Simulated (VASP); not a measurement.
# BW (Cmcm) in VASP: a series of runs

Runs on BW. Level: PBEsol. Tasks: single point.

Program: VASP 6.6.1. These are calculated values, not measurements. Logs are shortened: lines on timing, memory, paths and dates and some standing lists are left out, and cuts for length are marked.

### Step 1. The cell of the first run

The structure is orthorhombic, space group Cmcm (No. 63). Conventional cell: a = 3.097 Å, b = 8.309 Å, c = 3.032 Å, α = 90.00°, β = 90.00°, γ = 90.00°. B (site symmetry m2m) has 2 B at 1.82 Å and 6 W at 2.28 to 2.31 Å within 2.4 Å. Within 3.0 Å of W (site symmetry m2m) lie 7 B at 2.28 to 2.45 Å and 6 W at 2.79 to 2.84 Å.

### Step 2. Single point, PBEsol

Input file INCAR:

```
ALGO = Normal
EDIFF = 1E-6
ENCUT = 520
GGA = PS
ISIF = 2
ISMEAR = -1
LASPH = True
LCHARG = False
LREAL = False
LWAVE = False
NBANDS = 25
NELM = 100
PREC = Accurate
SIGMA = 0.1
```

Input file KPOINTS:

```
k-points
0
Gamma
  8 8 8
```

Input file POSCAR:

```
BW
1.0
    1.5486335568     -4.1545383191      0.0000000000
    1.5486335568      4.1545383191      0.0000000000
    0.0000000000      0.0000000000      3.0319434139
B W
2 2
Direct
    0.5610220000      0.4389780000      0.2500000000
    0.4389780000      0.5610220000      0.7500000000
    0.8553850000      0.1446150000      0.2500000000
    0.1446150000      0.8553850000      0.7500000000
```

Potentials or basis: VASP PAW PBE potentials, release 64 (B, W_sv).

Started as:

```sh
> cat potpaw_PBE.64/B/POTCAR potpaw_PBE.64/W_sv/POTCAR > POTCAR
> mpirun -np 1 vasp_std > vasp.out
```

OUTCAR:

```text
EDIFF = 1E-6
   ENCUT = 520
   GGA = PS
   ISIF = 2
   ISMEAR = -1
   LASPH = True
   LREAL = False
   NELM = 100
   PREC = Accurate

 ion  position               nearest neighbor table
   1  0.561  0.439  0.250-   2 1.82   2 1.82   4 2.28   4 2.28   4 2.28   4 2.28   3 2.31   3 2.31
                             3 2.45
   2  0.439  0.561  0.750-   1 1.82   1 1.82   3 2.28   3 2.28   3 2.28   3 2.28   4 2.31   4 2.31
                             4 2.45
   3  0.855  0.145  0.250-   2 2.28   2 2.28   2 2.28   2 2.28   1 2.31   1 2.31   1 2.45   4 2.79
                             4 2.79   4 2.79   4 2.79   4 2.84   4 2.84
   4  0.145  0.855  0.750-   1 2.28   1 2.28   1 2.28   1 2.28   2 2.31   2 2.31   2 2.45   3 2.79
                             3 2.79   3 2.79   3 2.79   3 2.84   3 2.84

  LATTYP: Found a base centered orthorhombic cell.
 ALAT       =     3.0972671136
 B/A-ratio  =     2.6827123181
 C/A-ratio  =     0.9789092457

  Lattice vectors:

 A1 = (   1.5486335568,  -4.1545383191,   0.0000000000)
 A2 = (   1.5486335568,   4.1545383191,   0.0000000000)
 A3 = (   0.0000000000,   0.0000000000,   3.0319434139)

Analysis of symmetry for initial positions (statically):
=====================================================================
 Subroutine PRICEL returns:
 Original cell was already a primitive cell.

 Routine SETGRP: Setting up the symmetry group for a
 base centered orthorhombic supercell.

 Subroutine GETGRP returns: Found  8 space group operations
 (whereof  4 operations were pure point group operations)
 out of a pool of  8 trial point group operations.

The static configuration has the point symmetry C_2h.
 The point group associated with its full space group is D_2h.

Analysis of symmetry for dynamics (positions and initial velocities):
=====================================================================
 Subroutine PRICEL returns:
 Original cell was already a primitive cell.

 Routine SETGRP: Setting up the symmetry group for a
 base centered orthorhombic supercell.

 Subroutine GETGRP returns: Found  8 space group operations
 (whereof  4 operations were pure point group operations)
 out of a pool of  8 trial point group operations.

The dynamic configuration has the point symmetry C_2h.
 The point group associated with its full space group is D_2h.

 Subroutine INISYM returns: Found  8 space group operations
 (whereof  4 operations are pure point group operations),
 and found     1 'primitive' translations

----------------------------------------------------------------------------------------

                                     Primitive cell

  volume of cell :      39.0142

  direct lattice vectors                    reciprocal lattice vectors
     1.548633557 -4.154538319  0.000000000     0.322865276 -0.120350316  0.000000000
     1.548633557  4.154538319  0.000000000     0.322865276  0.120350316  0.000000000
     0.000000000  0.000000000  3.031943414     0.000000000  0.000000000  0.329821459

  length of vectors
     4.433785576  4.433785576  3.031943414     0.344566662  0.344566662  0.329821459

  position of ions in fractional coordinates (direct lattice)
     0.561022000  0.438978000  0.250000000
     0.438978000  0.561022000  0.750000000
     0.855385000  0.144615000  0.250000000
     0.144615000  0.855385000  0.750000000

  ion indices of the primitive-cell ions
   primitive index   ion index
                 1           1
                 2           2
                 3           3
                 4           4

----------------------------------------------------------------------------------------

 KPOINTS: k-points

Automatic generation of k-mesh.
 Grid dimensions read from file:
 generate k-points for:    8    8    8

 Generating k-lattice:

  Cartesian coordinates                     Fractional coordinates (reciprocal lattice)
     0.040358159 -0.015043790  0.000000000     0.125000000 -0.000000000  0.000000000
     0.040358159  0.015043790  0.000000000    -0.000000000  0.125000000  0.000000000
     0.000000000  0.000000000  0.041227682     0.000000000  0.000000000  0.125000000

  Length of vectors
     0.043070833  0.043070833  0.041227682

  Shift w.r.t. Gamma in fractional coordinates (k-lattice)
     0.000000000  0.000000000  0.000000000

 Subroutine IBZKPT returns following result:
 ===========================================

 Found    105 irreducible k-points:

 Following reciprocal coordinates:
            Coordinates               Weight
  0.000000  0.000000  0.000000      1.000000
  0.125000 -0.000000  0.000000      4.000000
  0.250000 -0.000000  0.000000      4.000000
  0.375000  0.000000  0.000000      4.000000
  0.500000 -0.000000  0.000000      2.000000
  0.125000  0.125000  0.000000      2.000000
[... 16 lines left out ...]
  0.125000 -0.000000  0.125000      8.000000
  0.250000 -0.000000  0.125000      8.000000
 [... further k-points ...]
   k-points           NKPTS =    105   k-points in BZ     NKDIM =    105   number of bands    NBANDS=     25
   number of dos      NEDOS =    301   number of ions     NIONS =      4
   total plane-waves  NPLWV =  31104
   dimension x,y,z NGX =    36 NGY =   36 NGZ =   24
   dimension x,y,z NGXF=    72 NGYF=   72 NGZF=   48
   ions per type =               2   2
   NGX,Y,Z   is equivalent  to a cutoff of  13.50, 13.50, 13.16 a.u.
   NGXF,Y,Z  is equivalent  to a cutoff of  27.00, 27.00, 26.32 a.u.
 SYSTEM =  unknown system
   PREC   = accura    normal or accurate (medium, high low for compatibility)
   ISTART =      0    job   : 0-new  1-cont  2-samecut
   ICHARG =      2    charge: 1-file 2-atom 10-const
   ISPIN  =      1    spin polarized calculation?
   LNONCOLLINEAR =      F non collinear calculations
   LSORBIT =      F    spin-orbit coupling
   LASPH  =      T    aspherical Exc in radial PAW
   ENCUT  =  520.0 eV  38.22 Ry    6.18 a.u.   8.24  8.24  5.64*2*pi/ulx,y,z
   NELM   =    100;   NELMIN=  2; NELMDL= -5     # of ELM steps
   EDIFF  = 0.1E-05   stopping-criterion for ELM
   LREAL  =      F    real-space projection
   EDIFFG = 0.1E-04   stopping-criterion for IOM
   NSW    =      0    number of steps for IOM
   IBRION =     -1    ionic relax: 0-MD 1-quasi-New 2-CG
   NFREE  =      0    steps in history (QN), initial steepest desc. (CG)
   ISIF   =      2    stress and relaxation
   ISYM   =      2    0-nonsym 1-usesym 2-fastsym
   POTIM  = 0.5000    time-step for ionic-motion
   TEBEG  =    0.0;   TEEND  =   0.0 temperature during run
   PSTRESS=    0.0 pullay stress
   NELECT =      34.0000    total number of electrons
   NUPDOWN=      -1.0000    fix difference up-down
   EMIN   =  10.00;   EMAX   =-10.00  energy-range for DOS
   EFERMI =   0.00;   METHOD = LEGACY
   ISMEAR =    -1;   SIGMA  =   0.10  broadening in eV -4-tet -1-fermi 0-gaus
   EFERMI_NEDOS =   21; number of points for ismear=-14 and -15
   IALGO  =     38    algorithm
   IMIX   =      4    mixing-type and parameters
     AMIX     =   0.40;   BMIX     =  1.00
     AMIX_MAG =   1.60;   BMIX_MAG =  1.00
  volume/ion in A,a.u.               =       9.75        65.82
  Fermi-wavevector in a.u.,A,eV,Ry     =   1.563725  2.955011 33.269441  2.445235
  Thomas-Fermi vector in A             =   2.666454
   LORBIT       =      0    0 simple, 1 ext, 2 COOP (PROOUT), +10 PAW based schemes
   GGA     = PS    functional components
   LHFCALC =     F    Hartree Fock is set to
   AEXX    =    0.0000 exact exchange contribution
   IVDW    =     0    specifies the selected vdW correction
   LEPSILON=     F    determine dielectric tensor
   LRPA    =     F    only Hartree local field effects (RPA)
 non-spin polarized calculation
  energy-cutoff  :      520.00
  volume of cell :       39.01
 maximum number of plane-waves:      1068
 NGX is ok and might be reduce to    36
   NGX = 17   NGY = 17   NGZ = 11

 number of electron      33.9999997 magnetization

 Free energy of the ion-electron system (eV)
  ---------------------------------------------------
  ext. energy  EPLUGINS =         0.00000000
  ---------------------------------------------------
  free energy    TOTEN  =       -43.21644823 eV

  energy without entropy =      -43.17036554  energy(sigma->0) =      -43.19340689

 E-fermi :  12.8454     XC(G=0): -14.1351

 val. band max:       12.8374510595   @ k =   0.5000   0.5000   0.5000
 cond. band min:      12.8463011079   @ k =  -0.3750   0.1250   0.3750
 fundamental gap:      0.0088500484
 Fermi energy:        12.8454054764

 k-point     1 :       0.0000    0.0000    0.0000
  band No.  band energies     occupation
      1     -61.6575      2.00000
      2     -61.5181      2.00000
      3     -26.4698      2.00000
      4     -25.9870      2.00000
      5     -25.9826      2.00000
      6     -25.7091      2.00000
[... 17 lines left out ...]
     24      20.7537      0.00000
     25      20.7652      0.00000

 k-point     2 :       0.1250   -0.0000    0.0000
  band No.  band energies     occupation
      1     -61.6508      2.00000
      2     -61.5210      2.00000
      3     -26.4539      2.00000
      4     -26.0479      2.00000
      5     -25.9652      2.00000
      6     -25.7539      2.00000
[... 17 lines left out ...]
     24      20.0833      0.00000
     25      20.2413      0.00000

 k-point     3 :       0.2500   -0.0000    0.0000
  band No.  band energies     occupation
      1     -61.6326      2.00000
      2     -61.5299      2.00000
      3     -26.4303      2.00000
      4     -26.1908      2.00000
      5     -25.9061      2.00000
      6     -25.8366      2.00000
[... 17 lines left out ...]
     24      19.1984      0.00000
     25      20.6546      0.00000

 k-point     4 :       0.3750    0.0000    0.0000
  band No.  band energies     occupation
      1     -61.6093      2.00000
      2     -61.5440      2.00000
      3     -26.4404      2.00000
      4     -26.3224      2.00000
      5     -25.8626      2.00000
      6     -25.8289      2.00000
[... 17 lines left out ...]
     24      18.9300      0.00000
     25      21.3136      0.00000
[... 477 lines left out ...]
 k-point    22 :       0.0000    0.0000    0.1250
  band No.  band energies     occupation
      1     -61.6498      2.00000
      2     -61.5209      2.00000
      3     -26.4307      2.00000
      4     -26.0305      2.00000
      5     -25.9661      2.00000
      6     -25.7131      2.00000
[... 17 lines left out ...]
     24      20.1252      0.00000
     25      20.5510      0.00000

 k-point    23 :       0.1250   -0.0000    0.1250
  band No.  band energies     occupation
      1     -61.6434      2.00000
      2     -61.5234      2.00000
      3     -26.4175      2.00000
      4     -26.0494      2.00000
      5     -25.9890      2.00000
      6     -25.7657      2.00000
[... 17 lines left out ...]
     24      19.6797      0.00000
     25      20.5051      0.00000

 k-point    24 :       0.2500   -0.0000    0.1250
  band No.  band energies     occupation
      1     -61.6263      2.00000
      2     -61.5313      2.00000
      3     -26.3975      2.00000
      4     -26.1874      2.00000
      5     -25.9426      2.00000
      6     -25.8512      2.00000
[... 17 lines left out ...]
     24      19.6607      0.00000
     25      20.4264      0.00000

 [... further k-points ...]
[... 5 lines left out ...]
  --------------------------------------------------------------------------------------
  -------------------------------------------------------------------------------------
  Total        5.2926845      5.2347416      5.1654342      0.0000000     -0.0000000      0.0000000
  in kB      217.3522137    214.9726987    212.1264847      0.0000000     -0.0000000      0.0000000
  external PRESSURE =     214.8171324 kB  Pullay stress =       0.0000000 kB

 VOLUME and BASIS-vectors are now :
 -----------------------------------------------------------------------------
  energy-cutoff  :      520.00
  volume of cell :       39.01
      direct lattice vectors                 reciprocal lattice vectors
     1.548633557 -4.154538319  0.000000000     0.322865276 -0.120350316  0.000000000
     1.548633557  4.154538319  0.000000000     0.322865276  0.120350316  0.000000000
     0.000000000  0.000000000  3.031943414     0.000000000  0.000000000  0.329821459

 POSITION                                       TOTAL-FORCE (eV/Angst)
 -----------------------------------------------------------------------------------
      1.54863     -0.50704      0.75799         0.000000     -0.093381     -0.000000
      1.54863      0.50704      2.27396         0.000000      0.093381     -0.000000
      1.54863     -2.95292      0.75799         0.000000      0.224577     -0.000000
      1.54863      2.95292      2.27396         0.000000     -0.224577      0.000000
 -----------------------------------------------------------------------------------
    total drift:                               -0.000000     -0.000000     -0.000000

  FREE ENERGIE OF THE ION-ELECTRON SYSTEM (eV)
  ---------------------------------------------------
  free  energy   TOTEN  =       -43.2164482287 eV

  energy  without entropy=      -43.1703655419  energy(sigma->0) =      -43.19340689
```

Wall time 1.9 min (1 thread of Intel Xeon Platinum 8488C (Sapphire Rapids), shared host); peak memory 0.24 GiB.

Results:

```yaml
Free_energy: -43.2164 eV
Pressure: 21.5 GPa
Largest_force: 0.225 eV/Å
Band_gap_on_the_k_mesh: zero (band 17 reaches 15.52 eV, above the bottom of band 18 at 11.05 eV)
```

Forces in eV/Å, atoms in the order of the input:
```
B    0.000 -0.093  0.000
B    0.000  0.093  0.000
W    0.000  0.225  0.000
W    0.000 -0.225  0.000
```

Caveat: the PAW data sets were made with another functional, which shifts forces and pressure a little; spin-orbit coupling is left out, which moves the levels of the heavy elements.

(Continued in part 2 of 3.)
